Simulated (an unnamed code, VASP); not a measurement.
# MgBr2 (MgBr2 monolayer (from P-3m1)): VASP beside the unnamed code, part 2 of 2

Aim: how closely do two programs agree when they are given the same cell, functional and k mesh? The cell is taken from a series of runs on this material, whose earlier steps may have relaxed, scaled, displaced or heated it; both programs get it as it stands.

VASP 6.6.1 and the unnamed code.

So far: The structure; VASP: single point, HSE06.

### Step 3. The unnamed code: single point, HSE06

Level of this step: the unnamed code beside VASP: Kohn-Sham DFT, plane waves, HSE06 (unnamed code).

The unnamed code runs on its default PAW (the set named soft_2) files.

The same cell, functional and mesh now go to the unnamed code.

Input file input.yaml:

```yaml
crystal:
  lattice:
    - [3.8804311301, 0.0, 0.0]
    - [-1.9402155651, 3.3605519363, 0.0]
    - [0.0, 0.0, 38.0]
  atoms:
    - { symbol: Mg, position: [0.3333333333, 0.6666666667, 0.5] }
    - { symbol: Br, position: [0.0, 0.0, 0.5396877436] }
    - { symbol: Br, position: [0.6666666667, 0.3333333333, 0.4603122564] }
  periodic: [true, true, false]
basis:
  ecutwfc: 420
  xc_grid: 2
hamiltonian:
  xc: hse06
kpoints:
  mp_grid: { grid: [3, 3, 1] }
scf:
  occupations: { method: fixed }
  max_iter: 100
output:
  forces: true
  eigenvalues: true
  write_potential: true
  volumetric_format: npy
```

Run with:

```sh
$ dft run input.yaml --threads 4 --pin off --max-ram 9420MiB --backend cpu --events-out ev --progress --plain --runs-dir out
```

Numbers of over 12 decimals in the logs are rounded to 6 here.

What it wrote:

```text
exact exchange: scf.exx.singularity resolves to wigner_seitz, which cuts the screened interaction at the faces of the exchange supercell's Wigner-Seitz cell, so that each pair interacts once, at the shortest of its separations (the periodic images that this leaves out come, for a point-like exchange hole, to about 0.001 eV on a filled level). The cut falls within the interaction's reach, and what an exchange supercel [...]
Engine: dft, aarch64-unknown-linux-gnu
Pseudopotentials: kind: paw
Pseudopotential: Mg, paw, valence charge 10, recommended cutoff 420 eV (normal), Mg.paw
Pseudopotential: Br, paw, valence charge 7, recommended cutoff 420 eV (normal), Br.paw
Functional definition: HSE06
  parameter a = 0.25
  parameter omega = 0.11/bohr
  exchange = pbe_x - a*pbe_x_sr(omega) + a*exact_x_sr(omega)
  correlation = pbe_c
davidson cushion auto → on  (no smearing: the cushion is to keep the highest requested band from converging to the state above it; pin scf.eigensolver.cushion to override)
Crystal: 3 atoms, lattice volume = 495.535 Å³
Basis set: ecut = 420 eV, 9811 PW (Γ), exchange–correlation on 54×54×512 points (8 copies of the dense FFT grid, shifted against one another)
Bands: 16, of which v1, the nominal top of the filled ones, is band 12 counted from 1 (11 counted from 0)
Symmetry: 12 space group operations
Space group: P-3m1 (ITA 164), of the structure as read, at distance tolerance 7.9e-5 Å
k-points: 3 of 9
Non-local potential: Mg, projectors of the file, l = 0: 3, l = 1: 2, l = 2: 1
Non-local potential: Br, projectors of the file, l = 0: 2, l = 1: 2, l = 2: 2
PAW form: soft (Blöchl's): semilocal exchange-correlation on the pseudo side does not see the compensation charge
PAW frozen core: Mg, regenerated for the run's functional, and the local potential with it (the file was generated under x = pbe(κ = 0.804, μ = 0.219515), c = pbe(β = 0.066725))
PAW frozen core: Br, regenerated for the run's functional, and the local potential with it (the file was generated under x = pbe(κ = 0.804, μ = 0.219515), c = pbe(β = 0.066725))
PAW one-centre angular grid: Mg, 110 points (default); XC on 96 Gauss nodes
PAW one-centre angular grid: Br, 110 points (default); XC on 64 Gauss nodes
Initial density: superposition of atomic densities (neutral atoms: chi_scale 0, normalization atom), corrected by the library's trained network
Initial wavefunctions: pseudopotential atomic-orbital guess
Functional: x = pbe(κ = 0.804, μ = 0.219515), c = pbe(β = 0.066725), warm-up for x = pbe(κ = 0.804, μ = 0.219515) + 0.25 (exact − pbe) at short range (hse, ω = 0.207870 Å⁻¹), c = pbe(β = 0.066725); HSE06 as pw.x's `hse` composes it (authors' and Libxc's form: `xc: wpbeh`)
SCF iter   1: F=—  HF=-7494.594032 eV  |F-HF|=—  |Δ(HF+E_count)|=         —  Δρ=5.40e-4  dr2=1.37e-3  ethr=1.77e-3  ⟨swp⟩=15.3  Hψ=289  notcnv=0
preconditioner: auto → none  [insulator: Δε(μ)=4.741 eV  Ē_g=11.444 eV  n_scr=18 (ndim 8)  ℏωp=6.7 eV  f_vac=0.812]
iter 2 solved again at ethr=4.72e-7 eV; its pass at ethr=5.72e-6 eV (dr2=1.13e-4 eV) is discarded
SCF iter   2: F=—  HF=-7494.594503 eV  |F-HF|=—  |Δ(HF+E_count)|=   4.72e-4  Δρ=1.99e-4  dr2=1.14e-4  ethr=4.72e-7  ⟨swp⟩=4.0  Hψ=319  notcnv=0  defer=5
SCF iter   3: F=-7494.594661 eV  HF=-7494.594625 eV  |F-HF|=3.56e-5  |Δ(HF+E_count)|=   1.22e-4  Δρ=6.69e-5  dr2=1.60e-5  ethr=4.72e-7  ⟨swp⟩=4.7  Hψ=144  notcnv=0  defer=8
SCF 1 stopped early in 3 iterations: F = -7494.594661 eV  dr2 = 1.60e-5
  greatest PAW one-centre occupation: 1.000 electrons in one spin orbital (limit 2), on the Mg atom at site 0 (counted from 0), in its partial waves of l = 0
Initial density: handed on by an earlier stage of this run
Initial wavefunctions: those handed on with the density
Functional: x = pbe(κ = 0.804, μ = 0.219515) + 0.25 (exact − pbe) at short range (hse, ω = 0.207870 Å⁻¹), c = pbe(β = 0.066725); HSE06 as pw.x's `hse` composes it (authors' and Libxc's form: `xc: wpbeh`)
Exchange kernel: α = 0.2500, screened, ω = 0.2079 Å⁻¹, Wigner–Seitz truncation, v(0) = 980.1796 eV·Å³, q-mesh 3×3×1, nearest image of the exchange supercell L = 11.64 Å, pair-density grid 18×18×160, without the augmentation charges, whose exchange is taken in its separable form by FFT convolution over the k-point mesh (sized by the pseudopotential files, 24×24×256 at the most)
Frozen-core exchange: fock
SCF iter   1: F=—  HF=-7498.890300 eV  |F-HF|=—  |Δ(HF+E_count)|=         —  Δρ=1.55e-3  dr2=9.18e-3  ethr=6.68e-7  ⟨swp⟩=15.0  Hψ=322  notcnv=0
preconditioner: auto → none  [insulator: Δε(μ)=5.984 eV  Ē_g=12.988 eV  n_scr=18 (ndim 8)  ℏωp=6.7 eV  f_vac=0.812]
SCF iter   2: F=—  HF=-7498.886798 eV  |F-HF|=—  |Δ(HF+E_count)|=   3.50e-3  Δρ=6.64e-4  dr2=1.67e-3  ethr=6.68e-7  ⟨swp⟩=5.3  Hψ=192  notcnv=0
SCF iter   3: F=—  HF=-7498.889918 eV  |F-HF|=—  |Δ(HF+E_count)|=   3.12e-3  Δρ=2.93e-4  dr2=6.43e-4  ethr=6.68e-7  ⟨swp⟩=6.3  Hψ=195  notcnv=0  defer=1
SCF iter   4: F=—  HF=-7498.889709 eV  |F-HF|=—  |Δ(HF+E_count)|=   2.09e-4  Δρ=2.72e-5  dr2=6.61e-6  ethr=6.68e-7  ⟨swp⟩=4.7  Hψ=157  notcnv=0
SCF iter   5: F=—  HF=-7498.889746 eV  |F-HF|=—  |Δ(HF+E_count)|=   3.78e-5  Δρ=2.12e-5  dr2=7.65e-6  ethr=9.51e-9  ⟨swp⟩=6.7  Hψ=190  notcnv=0  defer=1
SCF iter   6: F=-7498.889744 eV  HF=-7498.889745 eV  |F-HF|=4.01e-7  |Δ(HF+E_count)|=   1.98e-6  Δρ=5.95e-6  dr2=5.24e-7  ethr=9.51e-9  ⟨swp⟩=5.7  Hψ=167  notcnv=0
SCF 2 stopped early in 6 iterations: F = -7498.889744 eV  dr2 = 5.24e-7
  Residual-converged pass: ⟨swp⟩=5.0  Hψ=168  notcnv=0  max |occ|·‖R‖ = 6.2e-6 eV (tolerance 6.7e-6 eV)  dr2=5.23e-7  dr2_onsite=4.35e-9  max |Δocc| = 0.0e0
hybrid outer 1: dexx = +4.343e-3 eV, tail = 4.47e-5 eV
Exchange kernel: α = 0.2500, screened, ω = 0.2079 Å⁻¹, Wigner–Seitz truncation, v(0) = 980.1796 eV·Å³, q-mesh 3×3×1, nearest image of the exchange supercell L = 11.64 Å, pair-density grid 18×18×160, without the augmentation charges, whose exchange is taken in its separable form by FFT convolution over the k-point mesh (sized by the pseudopotential files, 24×24×256 at the most)
Frozen-core exchange: fock
SCF iter   1: F=—  HF=-7498.890177 eV  |F-HF|=—  |Δ(HF+E_count)|=         —  Δρ=1.40e-5  dr2=5.30e-7  ethr=9.31e-7  ⟨swp⟩=3.0  Hψ=111  notcnv=0
preconditioner: auto → none  [insulator: Δε(μ)=5.993 eV  Ē_g=12.977 eV  n_scr=18 (ndim 8)  ℏωp=6.7 eV  f_vac=0.814]
SCF iter   2: F=—  HF=-7498.890178 eV  |F-HF|=—  |Δ(HF+E_count)|=   1.11e-6  Δρ=8.55e-6  dr2=1.64e-7  ethr=2.09e-9  ⟨swp⟩=5.3  Hψ=195  notcnv=0  defer=1
SCF iter   3: F=—  HF=-7498.890178 eV  |F-HF|=—  |Δ(HF+E_count)|=   4.33e-8  Δρ=3.47e-6  dr2=2.13e-8  ethr=6.38e-10  ⟨swp⟩=4.3  Hψ=142  notcnv=0
SCF iter   4: F=—  HF=-7498.890178 eV  |F-HF|=—  |Δ(HF+E_count)|=   4.41e-8  Δρ=6.54e-7  dr2=1.83e-9  ethr=7.89e-11  ⟨swp⟩=4.7  Hψ=149  notcnv=0  defer=6
SCF iter   5: F=-7498.890178 eV  HF=-7498.890178 eV  |F-HF|=1.82e-12  |Δ(HF+E_count)|=  4.24e-10  Δρ=9.28e-8  dr2=4.09e-11  ethr=7.10e-12  ⟨swp⟩=4.3  Hψ=156  notcnv=0  defer=7
SCF 3 converged in 5 iterations: F = -7498.890178 eV  dr2 = 4.09e-11
  Residual-converged pass: ⟨swp⟩=4.3  Hψ=143  notcnv=0  max |occ|·‖R‖ = 4.7e-7 eV (tolerance 5.4e-7 eV)  dr2=4.03e-11  dr2_onsite=1.60e-12  max |Δocc| = 0.0e0
hybrid outer 2: dexx = +3.518e-7 eV, tail = 4.06e-8 eV, Δε = 2.25e-3 eV (about 9.04e-5 eV left of the loop's levels), ΔF = 3.87e-3 eV/Å (tail 1.50e-3)
Exchange kernel: α = 0.2500, screened, ω = 0.2079 Å⁻¹, Wigner–Seitz truncation, v(0) = 980.1796 eV·Å³, q-mesh 3×3×1, nearest image of the exchange supercell L = 11.64 Å, pair-density grid 18×18×160, without the augmentation charges, whose exchange is taken in its separable form by FFT convolution over the k-point mesh (sized by the pseudopotential files, 24×24×256 at the most)
Frozen-core exchange: fock
SCF iter   1: F=—  HF=-7498.890178 eV  |F-HF|=—  |Δ(HF+E_count)|=         —  Δρ=4.74e-7  dr2=3.38e-10  ethr=8.46e-10  ⟨swp⟩=3.3  Hψ=113  notcnv=0
preconditioner: auto → none  [insulator: Δε(μ)=5.992 eV  Ē_g=12.977 eV  n_scr=18 (ndim 8)  ℏωp=6.7 eV  f_vac=0.814]
SCF iter   2: F=-7498.890178 eV  HF=-7498.890178 eV  |F-HF|=9.09e-13  |Δ(HF+E_count)|=  1.21e-10  Δρ=1.60e-7  dr2=7.48e-11  ethr=1.36e-12  ⟨swp⟩=5.7  Hψ=199  notcnv=0  defer=1
SCF 4 converged in 2 iterations: F = -7498.890178 eV  dr2 = 7.48e-11
  Residual-converged pass: ⟨swp⟩=2.0  Hψ=78  notcnv=0  max |occ|·‖R‖ = 8.2e-7 eV (tolerance 8.3e-7 eV)  dr2=7.52e-11  dr2_onsite=6.45e-12  max |Δocc| = 0.0e0
hybrid outer 3: dexx = +1.596e-10 eV, tail = 1.84e-10 eV, Δε = 3.20e-5 eV (about 4.35e-6 eV left of the loop's levels), ΔF = 2.52e-5 eV/Å (tail 1.32e-4)
WARN: The input density's exchange-correlation potential varies sharply where the density is thin. Do not read a vacuum level from v_tot or v_xc, or from such a field of the output density. On a cell that repeats whose density bears no net charge and no dipole along the vacuum's axis use v_es (v_loc + v_h of the components); under efield.dipole_correction with no amplitude use v_es + v_field, which holds any external [...]
hybrid SCF converged: 3 outer / 13 inner (+3 warm-up), last move |dexx| = 1.60e-10 eV, tail = 1.84e-10 eV
Stability not checked: this state was not tested for a lower state beside it, because the functional holds exact exchange (a hybrid, or Hartree-Fock), whose exchange loop this test does not read (fock_operator; see scf.lower_state_search)
Free energy (F): -7498.890178 eV
Frozen-core exchange: fock
Harris-Foulkes:  -7498.890178 eV  (|F-HF|=9.09e-13)
Internal energy: -7498.890178 eV  (E = F + TS)
E sigma→0 (E₀):  -7498.890178 eV
Fermi energy:    -8.237174 eV
--- Per-component energies (eV) ---
  E_band       = -692.505002
  E_kinetic    = 343.130458
  E_local      = -34255.292265  (includes V_loc(G=0)·N_el)
  E_nonlocal   = 234.635330
  E_hartree    = 16667.800485
  E_xc         = -440.765193
  E_vxc        = -197.146705  (∫ρ·V_xc dr)
  E_exx        = -77.962708  (= α·E_x^exact, valence–valence)
  E_paw        = -4829.680036  (= ΣΔE_a)
  E_vpaw       = 2.492455  (= ΣTr[D̂ρ^β])
  E_aug_tail   = -0.000006  (compensation charges beyond the density's cutoff)
  E_ewald      = 14860.005074
  E_core_change = -0.761317  (= ΣΔE_core)
  E_smearing   = -0.000000  (= −TS)
  E_closure    = -0.000000  (closes the sum)
  Σ components = -7498.890178   (vs F -7498.890178, Δ=-5.46e-12)
--- Forces (eV/Å), atoms counted from 1 ---
  atom   1  Mg     0.00000000    -0.00000000     0.00000000
  atom   2  Br     0.00000000    -0.00000000    -0.17426496
  atom   3  Br    -0.00000000     0.00000000     0.17426496
  max |Σ_I F_I| component: 4.20e-30 eV/Å
--- Band table (eV) ---
  k-point 0: bands = [... 8 lower, -8.5791, -8.5791, -8.2372, -8.2372, -2.2449, -1.0176, -0.1961, -0.0718]
  k-point 1: bands = [... 8 lower, -9.5438, -9.2061, -8.6153, -8.5319, -1.1657, -0.2589, 0.6162, 1.1116]
  k-point 2: bands = [... 8 lower, -10.6170, -9.9555, -8.8310, -8.8310, -0.6066, 1.2036, 1.2036, 2.4713]
  the weakly bound empty levels are not read free of the cell's end (exact_exchange)
```

It took 12 s on 4 threads of Arm Neoverse V1, shared host; peak memory 0.98 GiB.

Reading the cycles: dr2 is the Hartree energy of the density residual (eV), the measure of convergence; HF is the Harris–Foulkes estimate of the energy, which meets the free energy F at convergence.

### Step 4. Differences

Known differences besides the potentials themselves: exact exchange at q = 0 is treated differently, which shows on coarse meshes; VASP keeps PBE cores, the unnamed code makes them for the functional; fixed occupations in the unnamed code, narrow Gaussian smearing in VASP; the unnamed code cuts the interaction across the vacuum, VASP repeats the sheet with a dipole correction (LDIPOL); the data sets hold 24 valence electrons in the unnamed code (on its default PAW (the set named soft_2) files) and 16 in VASP; the cutoff is 420 eV in the unnamed code and 400 eV in VASP; VASP takes a coarser grid for exact exchange (PRECFOCK = Fast). Total energies have different zeros and are not compared.

The two programs side by side:

| quantity | unnamed code | VASP | difference |
| --- | --- | --- | --- |
| gap on the k mesh (eV) | 5.992 | 5.966 | +0.026 |

Forces (eV/Å; atoms numbered as in POSCAR):

| atom | unnamed code x, y, z | VASP x, y, z |
| --- | --- | --- |
| Mg1 | 0.000, 0.000, 0.000 | 0.000, 0.000, 0.000 |
| Br2 | 0.000, 0.000, -0.174 | 0.000, 0.000, -0.195 |
| Br3 | 0.000, 0.000, 0.174 | 0.000, 0.000, 0.195 |

The forces differ by 9.8 meV/Å r.m.s., which is 10.7 % of the r.m.s. force of 0.092 eV/Å (both taken over all components). A gap on the mesh is an upper bound, since the band edges may lie between its points. Where the cell holds vacuum, a pressure given here is an average over it and none of the material.

### Step 5. Results

| Quantity | Value |
| --- | --- |
| r.m.s. force difference (single point, HSE06) | 9.8 meV/Å |

The r.m.s. force difference is 9.8 meV/Å (single point, HSE06), within the 12 meV/Å picked in this series as the mark of a large difference. The data sets hold unlike numbers of valence electrons (24 in the unnamed code and 16 in VASP), so part of the differences may come from the potentials. How closely two codes agree says nothing of how well the functional describes the real material.

[Lines on the potential files, build, host, timing and source positions are cut from VASP's logs without a mark.]

[Logs are printed without paths, hosts, clocks, repeated set-up lines and the standing remarks that a program may print on its own settings, such as how far it seeks lower states.]

[Hosts, paths, dates, database ids (printed as entryN), source tags and the programs' standing remarks are cut or masked in the printed files.]

[VASP runs that did not converge can be left out without a line of their own.]
